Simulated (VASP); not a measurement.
# ReB2 (P6_3/mmc) in VASP: notebook, part 2 of 2

VASP 6.6.1. Earlier steps stand in the parts before.

### Step 4. Single point, r2SCAN (8.26 Å³/atom)

This run uses another cell than the first one, of 8.26 Å³/atom.

File POSCAR:

```
ReB2
1.0
    2.7996303536      0.0000000000      0.0000000000
   -1.3998151768      2.4245510074      0.0000000000
    0.0000000000      0.0000000000      7.2977773763
Re B
2 4
Direct
    0.3333333333      0.6666666667      0.2500000000
    0.6666666667      0.3333333333      0.7500000000
    0.3333333333      0.6666666667      0.5475356377
    0.6666666667      0.3333333333      0.0475356377
    0.3333333333      0.6666666667      0.9524643623
    0.6666666667      0.3333333333      0.4524643623
```

File INCAR.step1:

```
PREC = Accurate ; ENCUT = 520
ISMEAR = 0 ; SIGMA = 0.1
LREAL = False ; LASPH = True
NELM = 100 ; NBANDS = 22
GGA = PE ; ALGO = Normal
EDIFF = 1E-4 ; LWAVE = True
LCHARG = False
```

File INCAR.step2:

```
PREC = Accurate ; ENCUT = 520
EDIFF = 1E-6 ; ISMEAR = 0
SIGMA = 0.1 ; LREAL = False
LASPH = True ; NELM = 100
ALGO = Normal ; ISIF = 2
LWAVE = False ; LCHARG = True
METAGGA = R2SCAN ; LMIXTAU = True
LELF = True ; LVHAR = True
NBANDS = 22 ; ISTART = 1
```

File KPOINTS:

```
regular mesh
0
Gamma
  15 15 6
```

Potentials or basis: VASP PAW PBE potentials, release 64 (Re, B).

Command:

```
$ cat potpaw_PBE.64/Re/POTCAR potpaw_PBE.64/B/POTCAR > POTCAR
$ cp INCAR.step1 INCAR
$ mpirun -np 1 vasp_std > vasp.out
$ cp INCAR.step2 INCAR
$ mpirun -np 1 vasp_std > vasp.out
```

OUTCAR:

```text
PREC = Accurate
   ENCUT = 520
   EDIFF = 1E-6
   ISMEAR = 0
   LREAL = False
   LASPH = True
   NELM = 100
   ISIF = 2
   METAGGA = R2SCAN
   ISTART = 1

 ion  position               nearest neighbor table
   1  0.333  0.667  0.250-   3 2.17   5 2.17   4 2.19   6 2.19   4 2.19   6 2.19   4 2.19   6 2.19

   2  0.667  0.333  0.750-   4 2.17   6 2.17   3 2.19   5 2.19   3 2.19   5 2.19   5 2.19   3 2.19

   3  0.333  0.667  0.548-   6 1.76   6 1.76   6 1.76   1 2.17   2 2.19   2 2.19   2 2.19
   4  0.667  0.333  0.048-   5 1.76   5 1.76   5 1.76   2 2.17   1 2.19   1 2.19   1 2.19
   5  0.333  0.667  0.952-   4 1.76   4 1.76   4 1.76   1 2.17   2 2.19   2 2.19   2 2.19
   6  0.667  0.333  0.452-   3 1.76   3 1.76   3 1.76   2 2.17   1 2.19   1 2.19   1 2.19

  LATTYP: Found a hexagonal cell.
 ALAT       =     2.7996303536
 C/A-ratio  =     2.6066931897

  Lattice vectors:

 A1 = (   2.7996303536,   0.0000000000,   0.0000000000)
 A2 = (  -1.3998151768,   2.4245510074,   0.0000000000)
 A3 = (   0.0000000000,   0.0000000000,   7.2977773763)

Analysis of symmetry for initial positions (statically):
=====================================================================
 Subroutine PRICEL returns:
 Original cell was already a primitive cell.

 Routine SETGRP: Setting up the symmetry group for a
 hexagonal supercell.

 Subroutine GETGRP returns: Found 24 space group operations
 (whereof 12 operations were pure point group operations)
 out of a pool of 24 trial point group operations.

The static configuration has the point symmetry D_3d.
 The point group associated with its full space group is D_6h.

Analysis of symmetry for dynamics (positions and initial velocities):
=====================================================================
 Subroutine PRICEL returns:
 Original cell was already a primitive cell.

 Routine SETGRP: Setting up the symmetry group for a
 hexagonal supercell.

 Subroutine GETGRP returns: Found 24 space group operations
 (whereof 12 operations were pure point group operations)
 out of a pool of 24 trial point group operations.

The dynamic configuration has the point symmetry D_3d.
 The point group associated with its full space group is D_6h.

 Subroutine INISYM returns: Found 24 space group operations
 (whereof 12 operations are pure point group operations),
 and found     1 'primitive' translations

----------------------------------------------------------------------------------------

                                     Primitive cell

  volume of cell :      49.5362

  direct lattice vectors                    reciprocal lattice vectors
     2.799630354  0.000000000  0.000000000     0.357190012  0.206223750  0.000000000
    -1.399815177  2.424551007  0.000000000     0.000000000  0.412447499  0.000000000
     0.000000000  0.000000000  7.297777376     0.000000000  0.000000000  0.137028022

  length of vectors
     2.799630354  2.799630354  7.297777376     0.412447499  0.412447499  0.137028022

  position of ions in fractional coordinates (direct lattice)
     0.333333333  0.666666667  0.250000000
     0.666666667  0.333333333  0.750000000
     0.333333333  0.666666667  0.547535638
     0.666666667  0.333333333  0.047535638
     0.333333333  0.666666667  0.952464362
[... 41 lines left out ...]
  0.133333  0.000000  0.000000      6.000000
  0.200000  0.000000  0.000000      6.000000
  0.266667  0.000000  0.000000      6.000000
  0.333333 -0.000000  0.000000      6.000000
[... 16 lines left out ...]
  0.333333  0.200000  0.000000     12.000000
  0.400000  0.200000  0.000000      6.000000
 [... further k-points ...]
   k-points           NKPTS =    108   k-points in BZ     NKDIM =    108   number of bands    NBANDS=     22
   number of dos      NEDOS =    301   number of ions     NIONS =      6
   total plane-waves  NPLWV =  31104
   dimension x,y,z NGX =    24 NGY =   24 NGZ =   54
   dimension x,y,z NGXF=    48 NGYF=   48 NGZF=  108
   ions per type =               2   4
   NGX,Y,Z   is equivalent  to a cutoff of  14.25, 14.25, 12.30 a.u.
   NGXF,Y,Z  is equivalent  to a cutoff of  28.50, 28.50, 24.60 a.u.
 SYSTEM =  unknown system
   PREC   = accura    normal or accurate (medium, high low for compatibility)
   ISTART =      1    job   : 0-new  1-cont  2-samecut
   ICHARG =      0    charge: 1-file 2-atom 10-const
   ISPIN  =      1    spin polarized calculation?
   LNONCOLLINEAR =      F non collinear calculations
   LSORBIT =      F    spin-orbit coupling
   LASPH  =      T    aspherical Exc in radial PAW
   ENCUT  =  520.0 eV  38.22 Ry    6.18 a.u.   5.21  5.21 13.57*2*pi/ulx,y,z
   NELM   =    100;   NELMIN=  2; NELMDL=  0     # of ELM steps
   EDIFF  = 0.1E-05   stopping-criterion for ELM
   LREAL  =      F    real-space projection
   EDIFFG = 0.1E-04   stopping-criterion for IOM
   NSW    =      0    number of steps for IOM
   IBRION =     -1    ionic relax: 0-MD 1-quasi-New 2-CG
   NFREE  =      0    steps in history (QN), initial steepest desc. (CG)
   ISIF   =      2    stress and relaxation
   ISYM   =      2    0-nonsym 1-usesym 2-fastsym
   POTIM  = 0.5000    time-step for ionic-motion
   TEBEG  =    0.0;   TEEND  =   0.0 temperature during run
   PSTRESS=    0.0 pullay stress
   NELECT =      26.0000    total number of electrons
   NUPDOWN=      -1.0000    fix difference up-down
   EMIN   =  10.00;   EMAX   =-10.00  energy-range for DOS
   EFERMI =   0.00;   METHOD = LEGACY
   ISMEAR =     0;   SIGMA  =   0.10  broadening in eV -4-tet -1-fermi 0-gaus
   EFERMI_NEDOS =   21; number of points for ismear=-14 and -15
   IALGO  =     38    algorithm
   IMIX   =      4    mixing-type and parameters
     AMIX     =   0.40;   BMIX     =  1.00
     AMIX_MAG =   1.60;   BMIX_MAG =  1.00
  volume/ion in A,a.u.               =       8.26        55.71
  Fermi-wavevector in a.u.,A,eV,Ry     =   1.320561  2.495498 23.726939  1.743881
  Thomas-Fermi vector in A             =   2.450378
   LORBIT       =      0    0 simple, 1 ext, 2 COOP (PROOUT), +10 PAW based schemes
   METAGGA = R2SCAN    functional components
   LHFCALC =     F    Hartree Fock is set to
   AEXX    =    0.0000 exact exchange contribution
   IVDW    =     0    specifies the selected vdW correction
   LEPSILON=     F    determine dielectric tensor
   LRPA    =     F    only Hartree local field effects (RPA)
 non-spin polarized calculation
 Gauss-broadening in eV      SIGMA  =   0.10
  energy-cutoff  :      520.00
  volume of cell :       49.54
 maximum number of plane-waves:      1350
 NGX is ok and might be reduce to    24
   NGX = 11   NGY = 11   NGZ = 27

 number of electron      26.0000000 magnetization

 Free energy of the ion-electron system (eV)
  ---------------------------------------------------
  ext. energy  EPLUGINS =         0.00000000
  ---------------------------------------------------
  free energy    TOTEN  =      -136.30048237 eV

  energy without entropy =     -136.29605157  energy(sigma->0) =     -136.29826697

 E-fermi :   9.0743     XC(G=0): -14.7171

 val. band max:        9.0663939984   @ k =   0.4000   0.2000   0.3333
 cond. band min:       9.1199004526   @ k =   0.0000   0.0000   0.1667
 fundamental gap:      0.0535064542
 Fermi energy:         9.0742558367

 k-point     1 :       0.0000    0.0000    0.0000
  band No.  band energies     occupation
      1      -6.8254      2.00000
      2      -4.3128      2.00000
      3      -2.0946      2.00000
      4       1.0890      2.00000
      5       4.8148      2.00000
      6       5.1441      2.00000
[... 589 lines left out ...]
     21      19.0705      0.00000
     22      19.2286      0.00000

 [... further k-points ...]

------------------------ aborting loop because EDIFF is reached ----------------------------------------

  FORCE on cell =-STRESS in cart. coord.  units (eV):
  Direction    XX          YY          ZZ          XY          YZ          ZX
  --------------------------------------------------------------------------------------
  -------------------------------------------------------------------------------------
  Total       12.9380606     12.9380606     13.4677618      0.0000000     -0.0000000      0.0000000
  in kB      418.4630686    418.4630686    435.5954964      0.0000000     -0.0000000      0.0000000
  external PRESSURE =     424.1738778 kB  Pullay stress =       0.0000000 kB

 VOLUME and BASIS-vectors are now :
 -----------------------------------------------------------------------------
  energy-cutoff  :      520.00
  volume of cell :       49.54
      direct lattice vectors                 reciprocal lattice vectors
     2.799630354  0.000000000  0.000000000     0.357190012  0.206223750  0.000000000
    -1.399815177  2.424551007  0.000000000     0.000000000  0.412447499  0.000000000
     0.000000000  0.000000000  7.297777376     0.000000000  0.000000000  0.137028022

 POSITION                                       TOTAL-FORCE (eV/Angst)
 -----------------------------------------------------------------------------------
     -0.00000      1.61637      1.82444        -0.000000      0.000000     -0.000000
      1.39982      0.80818      5.47333         0.000000     -0.000000     -0.000000
     -0.00000      1.61637      3.99579         0.000000      0.000000     -0.043692
      1.39982      0.80818      0.34690         0.000000      0.000000     -0.043692
     -0.00000      1.61637      6.95087        -0.000000     -0.000000      0.043692
      1.39982      0.80818      3.30198        -0.000000     -0.000000      0.043692
 -----------------------------------------------------------------------------------
    total drift:                               -0.000000      0.000000     -0.000000

  FREE ENERGIE OF THE ION-ELECTRON SYSTEM (eV)
  ---------------------------------------------------
  free  energy   TOTEN  =      -136.3004823688 eV

  energy  without entropy=     -136.2960515747  energy(sigma->0) =     -136.29826697
```

Wall time 7.1 min (1 thread of Intel Xeon Platinum 8259CL at 2.50GHz (Skylake/Cascade Lake), shared host); peak memory 0.25 GiB.

What came out:

```yaml
Free_energy: -136.3005 eV
Pressure: 42.4 GPa
Largest_force: 0.044 eV/Å
Band_gap_on_the_k_mesh: zero (bands 13 and 14 overlap by 3.41 eV)
```

Forces on the atoms (eV/Å):
```
Re   0.000  0.000  0.000
Re   0.000  0.000  0.000
B    0.000  0.000 -0.044
B    0.000  0.000 -0.044
B    0.000  0.000  0.044
B    0.000  0.000  0.044
```

Levels at points of the mesh, in eV from the Fermi level:
```tsv
k point	band 9	band 10	band 11	band 12	band 13	band 14	band 15	band 16	band 17	band 18
(0.00, 0.00, 0.00)	-2.71	-2.71	-2.35	-2.35	0.30	0.30	2.75	2.75	4.27	5.87
(0.00, 0.00, 0.50)	-3.04	-3.04	-1.11	-1.11	-1.11	-1.11	4.36	4.36	4.36	4.36
```

Caveat: the cell stands under pressure; the PAW data sets were made with another functional, which shifts forces and pressure a little; spin-orbit coupling is left out, which moves the levels of the heavy elements.

### Step 5. The runs side by side

```csv
potentials or basis,cell,cutoff (eV),gap on the mesh (eV),pressure (GPa),largest force (eV/Å)
"VASP PAW PBE potentials, release 64 (Re_sv_GW, B)","a = 3.011, b = 3.011, c = 7.624 Å, angles 90.0, 90.0, 120.0°, 6 atoms, atomic positions A",620,none,-27.6,0.01
"VASP PAW PBE potentials, release 64 (Re, B)","a = 2.764, b = 2.764, c = 7.238 Å, angles 90.0, 90.0, 120.0°, 6 atoms, atomic positions B",520,none,61.0,0.05
"VASP PAW PBE potentials, release 64 (Re, B)","a = 2.800, b = 2.800, c = 7.298 Å, angles 90.0, 90.0, 120.0°, 6 atoms, atomic positions C",520,none,42.4,0.04
```

Alike in all rows: task single point; level r2SCAN; no spin polarisation; k mesh 15 × 15 × 6; smearing gaussian 0.1 eV.

Caveats: the PAW data sets were made with another functional, which shifts forces and pressure a little; spin-orbit coupling is left out, which moves the levels of the heavy elements; the cell stands under pressure (at least some runs); the cell stands under tension (at least some runs).

Absolute energies hang on the potentials; compare differences alone.

The gap in the log of VASP goes by the Fermi energy; the results here count the filled bands.